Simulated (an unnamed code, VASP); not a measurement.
# Cross-check of Al36Ga12N47 (V_N2) between VASP and the unnamed code, part 2 of 2

One calculation is typed for both programs; each brings its own data sets. How far apart do they land? Of the first pair: The cell is taken from a series of runs on this material, whose earlier steps may have relaxed, scaled, displaced or heated it; both programs get it as it stands.

VASP 6.6.1 and the unnamed code.

So far. Step 3 (VASP: single point, PBEsol, pair 1): The run ends at a pressure of -2.01 GPa, with forces up to 0.070 eV/Å.

**6. VASP: single point, PBEsol, start cell, pair 2**

Level of this step: PBEsol, spin-polarised from a ferromagnetic start; plane waves and PAW (Al, Ga_d, N) (VASP).

The same cell, functional and mesh now go to VASP, with its own data sets.

File INCAR:

```
SYSTEM = Al36Ga12N47
PREC = Accurate
ENCUT = 520
EDIFF = 1E-06
NELM = 200
ISMEAR = 0
SIGMA = 0.01
LREAL = Auto
ALGO = Normal
GGA = PS
NELECT = 497
NBANDS = 320
ISPIN = 2
MAGMOM = 0 0 0 0 -0 -0 0 0 0 0.01 -0 0 0 0 0 0 0 0 0 -0 0 0 -0 0 0 0 -0 0 0 -0 0 -0 -0 0 -0 -0 0 0 0.02 0 0.02 0 0 0 0 0 0 0 0 0 0.02 0 0 0 0.01 0 0.03 0 0.03 0 0.02 0 0.01 0.03 0 0.02 0.02 0 0 0.01 0.01 0 0 0 0 0 0 0 0 0.01 0 -0 0 0 0.01 0 0 0.01 0 0 0 0 0 0 0
LORBIT = 11
LWAVE = .FALSE.
LCHARG = .FALSE.
ISIF = 2
ISYM = 0
NUPDOWN = 1
LASPH = .TRUE.
GGA_COMPAT = .FALSE.
NCORE = 2
```

File POSCAR:

```
Al36Ga12N47
1.0
   10.0869203595      0.0000000000      0.0002527838
    0.0000000000      9.3901567821      0.0000000000
   -0.0064481587      0.0000000000     10.8360190400
Al Ga N
36 12 47
Direct
    0.2467977747      0.1670267107      0.0870788073
    0.9961698989      0.1645944829      0.4159443566
[... 1 atom line left out ...]
    0.2547162452      0.1646979956      0.5834967241
[... 2 atom lines left out ...]
    0.2521053115      0.5030419736      0.0803639481
    0.0020668741      0.5049836877      0.4167693376
    0.0010878841      0.3380874328      0.1678618982
    0.2477892699      0.5007638434      0.5796431641
[... 1 atom line left out ...]
    0.0032772838      0.3335530037      0.6620030977
[... 1 atom line left out ...]
    0.0038703321      0.8352465440      0.4144953054
    0.0037510694      0.6637318359      0.1634169380
    0.2457527020      0.8314404308      0.5851179159
[... 1 atom line left out ...]
    0.0040055768      0.6703511077      0.6666917030
[... 1 atom line left out ...]
    0.4985322169      0.1636701107      0.4140358154
[... 5 atom lines left out ...]
    0.4984222211      0.4965753084      0.4144205534
    0.4972703167      0.3296496610      0.1671922402
    0.7503393590      0.5038018118      0.5868894566
[... 1 atom line left out ...]
    0.4993306225      0.3281722629      0.6659610647
[... 1 atom line left out ...]
    0.4970963653      0.8366003020      0.4155369537
    0.5013462253      0.6706790042      0.1629065306
[... 2 atom lines left out ...]
    0.4972023668      0.6638269354      0.6682026202
    0.2540738556      0.0010452435      0.3350951822
[... 1 atom line left out ...]
    0.2449065434      0.3320175661      0.3330870939
    0.2510754740      0.3301366603      0.8365660395
    0.2529648019      0.6627927674      0.3340194440
    0.2531432252      0.6697976558      0.8311755430
[... 2 atom lines left out ...]
    0.7491832978      0.3296724508      0.3364153944
[... 1 atom line left out ...]
    0.7477603523      0.6619456037      0.3342227404
[... 3 atom lines left out ...]
    0.3103944738      0.1673223394      0.4159849222
[... 2 atom lines left out ...]
    0.0606430807      0.1715042717      0.5854268664
[... 2 atom lines left out ...]
    0.0597653833      0.3353528672      0.3349268656
    0.0597733360      0.4949611713      0.0829507485
    0.3090998746      0.3366487987      0.1659106410
[... 1 atom line left out ...]
    0.0604299307      0.5009314657      0.5880591111
[... 1 atom line left out ...]
    0.3142984804      0.3365393223      0.6604583772
    0.0584084455      0.6641549385      0.3362724098
[... 1 atom line left out ...]
    0.3174036140      0.8322031443      0.4199612190
    0.3148051543      0.6706031801      0.1622974651
[... 1 atom line left out ...]
    0.0592776321      0.8352205594      0.5796622350
[... 1 atom line left out ...]
    0.3162619246      0.6648721789      0.6631111507
[... 5 atom lines left out ...]
    0.5570914247      0.1679115734      0.5858780012
[... 2 atom lines left out ...]
    0.5518837315      0.3368306913      0.3326915059
    0.5616838777      0.4998759988      0.0881711274
[... 3 atom lines left out ...]
    0.5584003385      0.5025754212      0.5866393204
[... 2 atom lines left out ...]
    0.5596686668      0.6642273547      0.3347110698
[... 4 atom lines left out ...]
    0.5604657139      0.8305710097      0.5874576539
[... 1 atom line left out ...]
    0.8100104187      0.6717111488      0.6632256012
```

File KPOINTS:

```
Points of the shifted mesh
1
Reciprocal
 0.2500000000  0.2500000000  0.2500000000 1
```

PAW data sets: Al, Ga_d and N (PBE family, release 64).

The run is started by

```console
$ mpirun -np 8 vasp_std
```

Numbers of over 12 decimals in the logs are rounded to 6 here.

Output:

```text
[banner, memory and clock lines left out]
running    8 mpi-ranks, on    1 nodes
[...]
[... a notice as in an earlier step ...]

 LDA part: xc-table for (Slater+PW92), standard interpolation
 POSCAR, INCAR and KPOINTS ok, starting setup
[...]
entering main loop
       N       E                     dE             d eps       ncg     rms          rms(c)
DAV:   1     0.695341597211E+04    0.69534E+04   -0.18018E+05  1280   0.195E+03
DAV:   2     0.122047037793E+04   -0.57329E+04   -0.53498E+04  1328   0.572E+02
DAV:   3    -0.600920255434E+03   -0.18214E+04   -0.16776E+04  1816   0.242E+02
DAV:   4    -0.810697997626E+03   -0.20978E+03   -0.20662E+03  1792   0.888E+01
DAV:   5    -0.822176804802E+03   -0.11479E+02   -0.11410E+02  1976   0.238E+01BRMIX: very serious problems
 the old and the new charge density differ
 old charge density:   499.00000 new  497.00000
    0.550E+01
DAV:   6    -0.718384994764E+03    0.10379E+03   -0.36336E+02  2288   0.623E+01    0.188E+01
DAV:   7    -0.720138697744E+03   -0.17537E+01   -0.41672E+01  1640   0.143E+01    0.132E+01
DAV:   8    -0.719383919901E+03    0.75478E+00   -0.64414E+00  1928   0.170E+01    0.535E+00
DAV:   9    -0.719513036334E+03   -0.12912E+00   -0.13884E+00  1696   0.671E+00    0.276E+00
[...]
DAV:  19    -0.719391395913E+03    0.23326E-05   -0.49073E-05  1736   0.251E-02    0.138E-02
DAV:  20    -0.719391396654E+03   -0.74126E-06   -0.14808E-05  1584   0.146E-02    0.110E-02
DAV:  21    -0.719391396370E+03    0.28397E-06   -0.33727E-06   976   0.132E-02
   1 F= -.71939140E+03 E0= -.71938944E+03  d E =-.392004E-02  mag=     1.0000
```

From OUTCAR (step 6):

```text
  FREE ENERGIE OF THE ION-ELECTRON SYSTEM (eV)
  ---------------------------------------------------
  free  energy   TOTEN  =      -719.3913963705 eV

  energy  without entropy=     -719.3874763332  energy(sigma->0) =     -719.38943635

 magnetization (x)
# of ion       s       p       d       tot
------------------------------------------
    1       -0.000   0.000   0.000   0.000
    2       -0.000  -0.000   0.000  -0.000
    3       -0.000  -0.000   0.000  -0.001
    4       -0.000   0.000   0.000   0.000
    5       -0.000  -0.000   0.000  -0.000
    6       -0.000  -0.000   0.000  -0.000
    7       -0.000  -0.000   0.000  -0.000
    8        0.000  -0.000   0.000  -0.000
    9       -0.000  -0.000   0.000  -0.000
   10        0.000   0.003   0.000   0.003
   11       -0.000   0.000   0.000  -0.000
   12       -0.000  -0.000   0.000  -0.000
   13       -0.000   0.000   0.000   0.000
[...]
--------------------------------------------------
tot         -0.002   0.694   0.034   0.726
```

The run ends at a pressure of -3.04 GPa, with forces up to 2.4 eV/Å.

**7. Side by side**

What differs besides the data sets and the points named for the pairs above, as far as they apply: VASP starts from the moments at which the unnamed code ended; fixed occupations in the unnamed code, narrow Gaussian smearing in VASP. Total energies have different zeros and are not compared.

Forces on 9 of the 95 atoms, those with the largest forces and the largest differences (eV/Å; atoms numbered as in POSCAR):

```tsv
atom	unnamed code x, y, z	VASP x, y, z
Al26	1.211, 1.069, 0.893	1.201, 1.089, 0.890
Al32	1.701, -1.221, 1.043	1.713, -1.238, 1.043
N52	0.038, 1.464, 0.859	0.045, 1.481, 0.862
N66	-1.628, -0.333, 0.197	-1.643, -0.328, 0.205
N70	-0.053, -0.279, -0.839	-0.059, -0.280, -0.869
N71	-1.694, 0.068, -0.746	-1.705, 0.068, -0.739
N84	0.504, -0.617, -1.045	0.533, -0.622, -1.052
N88	-1.716, 0.197, -0.183	-1.706, 0.191, -0.170
N95	0.996, -1.226, 0.415	1.011, -1.246, 0.437
```

The forces differ by 9.9 meV/Å r.m.s., which is 1.4 % of the r.m.s. force of 0.687 eV/Å (both taken over all components). Moments aren't recorded for both runs of this pair, so they may hold unlike magnetic states. The cell carries a charge of +2 e against a uniform background, so its pressure also hangs on how the neutralising background is counted, and in a defect's cell a gap may be the spacing between its levels.

**8. The unnamed code: relaxation, PBEsol**

This run makes the geometry at which the two programs are then compared.

The structure compared here is the end of the unnamed-code relaxation.

This is the run of step 5 again, met here at its other cell.

**9. VASP: single point, PBEsol, relaxed atoms in a fixed cell, pair 3**

The same cell, functional and mesh now go to VASP, with its own data sets.

INCAR is that of step 6.

File POSCAR:

```
Al36Ga12N47
1.0
   10.0869203600      0.0000000000      0.0002527800
    0.0000000000      9.3901567800      0.0000000000
   -0.0064481600      0.0000000000     10.8360190400
Al Ga N
36 12 47
Direct
    0.2492963583      0.1650007550      0.0826693059
    0.9989730348      0.1648016852      0.4192755882
[... 1 atom line left out ...]
    0.2483754657      0.1657910251      0.5849099272
[... 2 atom lines left out ...]
    0.2485397346      0.4998957813      0.0828957885
    0.9967874735      0.4999400745      0.4180693258
    0.9991267899      0.3333934936      0.1637857599
    0.2414782245      0.4998499781      0.6013634167
[... 1 atom line left out ...]
    0.9982104879      0.3306498410      0.6674909105
    0.2493234370      0.8347364155      0.0827342315
    0.9990068377      0.8350540805      0.4192427363
    0.9991214168      0.6664597229      0.1637914402
    0.2484003546      0.8339695039      0.5848151505
[... 1 atom line left out ...]
    0.9982284533      0.6692160931      0.6674727699
[... 1 atom line left out ...]
    0.5008591411      0.1657997608      0.4185493793
[... 5 atom lines left out ...]
    0.5362699009      0.4999223473      0.4170484605
    0.5010432184      0.3331967287      0.1645659860
    0.7523506897      0.4998838676      0.5877155333
[... 1 atom line left out ...]
    0.5007905887      0.3318872710      0.6668911123
[... 1 atom line left out ...]
    0.5008255173      0.8340523692      0.4185150361
    0.5010252372      0.6666209263      0.1645690207
[... 2 atom lines left out ...]
    0.5007937403      0.6679666001      0.6668659006
    0.2485557466      0.9999193550      0.3322280026
[... 1 atom line left out ...]
    0.2436451958      0.3228032270      0.3270797000
    0.2486867622      0.3323533533      0.8358378518
    0.2436247462      0.6768565836      0.3270316508
    0.2486789043      0.6674749678      0.8358766274
[... 2 atom lines left out ...]
    0.7528107975      0.3296153504      0.3313629915
[... 1 atom line left out ...]
    0.7528439173      0.6701701925      0.3313650603
[... 3 atom lines left out ...]
    0.3121918204      0.1686986991      0.4210791111
[... 2 atom lines left out ...]
    0.0605153274      0.1664481555      0.5841256076
[... 2 atom lines left out ...]
    0.0538783558      0.3340559085      0.3339752100
    0.0606950164      0.4999338325      0.0835685746
    0.3113904270      0.3341228985      0.1639221193
[... 1 atom line left out ...]
    0.0586431146      0.4999250136      0.5835584789
[... 1 atom line left out ...]
    0.3114292432      0.3333262638      0.6624838119
    0.0538822322      0.6657734249      0.3339584243
[... 1 atom line left out ...]
    0.3121442914      0.8311422813      0.4208454788
    0.3113842247      0.6656169609      0.1639597788
[... 1 atom line left out ...]
    0.0605404165      0.8333940115      0.5841031117
[... 1 atom line left out ...]
    0.3114067920      0.6664578882      0.6624198899
[... 5 atom lines left out ...]
    0.5603135953      0.1667439334      0.5837596185
[... 2 atom lines left out ...]
    0.5548952226      0.3319357955      0.3326149457
    0.5604555061      0.4999099092      0.0838750553
[... 3 atom lines left out ...]
    0.5604770934      0.4999093085      0.5850398721
[... 2 atom lines left out ...]
    0.5549144565      0.6679083505      0.3326204146
[... 4 atom lines left out ...]
    0.5603180596      0.8330998864      0.5837168737
[... 1 atom line left out ...]
    0.8106557418      0.6671899617      0.6640961431
```

KPOINTS is that of step 6.

The run is started by

```console
$ mpirun -np 8 vasp_std
```

Output:

```text
[... set-up lines as in an earlier step ...]
 entering main loop
       N       E                     dE             d eps       ncg     rms          rms(c)
DAV:   1     0.696850456565E+04    0.69685E+04   -0.18001E+05  1280   0.195E+03
DAV:   2     0.130023405104E+04   -0.56683E+04   -0.52734E+04  1312   0.573E+02
DAV:   3    -0.587409257664E+03   -0.18876E+04   -0.17327E+04  1800   0.244E+02
DAV:   4    -0.813458772237E+03   -0.22605E+03   -0.22291E+03  1832   0.908E+01
DAV:   5    -0.824661976583E+03   -0.11203E+02   -0.11126E+02  1944   0.235E+01BRMIX: very serious problems
 the old and the new charge density differ
 old charge density:   499.00000 new  497.00000
    0.549E+01
DAV:   6    -0.722018162921E+03    0.10264E+03   -0.35950E+02  2328   0.597E+01    0.187E+01
DAV:   7    -0.723350092695E+03   -0.13319E+01   -0.40266E+01  1584   0.133E+01    0.132E+01
DAV:   8    -0.722703060351E+03    0.64703E+00   -0.59943E+00  2064   0.119E+01    0.290E+00
DAV:   9    -0.722510274173E+03    0.19279E+00   -0.12822E+00  2216   0.803E+00    0.141E+00
[...]
DAV:  17    -0.722533495226E+03    0.31061E-05   -0.65058E-05  2080   0.540E-02    0.725E-03
DAV:  18    -0.722533497558E+03   -0.23317E-05   -0.31001E-05  1680   0.154E-02    0.669E-03
DAV:  19    -0.722533497542E+03    0.15476E-07   -0.22330E-06  1016   0.461E-03
   1 F= -.72253350E+03 E0= -.72253350E+03  d E =-.924918E-17  mag=     1.0000
```

From OUTCAR (step 9):

```text
  FREE ENERGIE OF THE ION-ELECTRON SYSTEM (eV)
  ---------------------------------------------------
  free  energy   TOTEN  =      -722.5334975423 eV

  energy  without entropy=     -722.5334975423  energy(sigma->0) =     -722.53349754

 magnetization (x)
# of ion       s       p       d       tot
------------------------------------------
    1        0.000   0.001   0.000   0.001
    2        0.000   0.001   0.000   0.001
    3        0.000  -0.000   0.000  -0.000
    4       -0.000   0.000   0.000   0.000
    5       -0.000  -0.000   0.000  -0.000
    6       -0.000   0.000   0.000  -0.000
    7        0.000   0.000   0.000   0.000
    8        0.001  -0.000   0.000   0.001
    9        0.000   0.000   0.000   0.001
   10        0.003   0.015   0.000   0.018
   11       -0.000  -0.000   0.000  -0.000
   12       -0.000   0.000   0.000   0.000
   13        0.000   0.001   0.000   0.002
[...]
--------------------------------------------------
tot          0.039   0.399   0.024   0.461
```

The run ends at a pressure of -2.69 GPa, with forces up to 0.020 eV/Å.

**10. Side by side**

What differs besides the data sets and the points named for the pairs above, as far as they apply: site moments are counted in spheres of each program's own size. Total energies have different zeros and are not compared.

Compared:

```tsv
quantity	unnamed code	VASP	difference
total moment, fixed by the input (μB)	1.00	1.00	0.00
moment on Ga41 (μB)	0.02	0.07	-0.05
moment on Ga39 (μB)	0.02	0.07	-0.05
```

The largest component of a force difference here is 19 meV/Å. The cell carries a charge of +2 e against a uniform background, so its pressure also hangs on how the neutralising background is counted, and in a defect's cell a gap may be the spacing between its levels.

**11. Summary of results**

| Item | Value |
| --- | --- |
| difference in gap on the k mesh (single point, PBEsol, pair 1) | -0.0012 eV |
| r.m.s. force difference (single point, PBEsol, start cell, pair 2) | 1.4 % of the r.m.s. force |
| difference in moment on Ga41 (single point, PBEsol, relaxed atoms in a fixed cell, pair 3) | -0.051 μB |

The r.m.s. force difference is 1.4 % of the r.m.s. force (single point, PBEsol, start cell, pair 2), within the 3 % picked in this series as the mark of a large difference. Such differences can come from data sets, numerical settings and the points named under the comparisons, not from the functional's error against experiment.

[Lines on the potential files, build, host, timing and source positions are cut from VASP's logs without a mark.]

[Logs are printed without paths, hosts, clocks, repeated set-up lines and the standing remarks that a program may print on its own settings, such as how far it seeks lower states.]

[Hosts, paths, dates, database ids (printed as entryN), source tags and the programs' standing remarks are cut or masked in the printed files.]

[VASP runs that did not converge can be left out without a line of their own.]
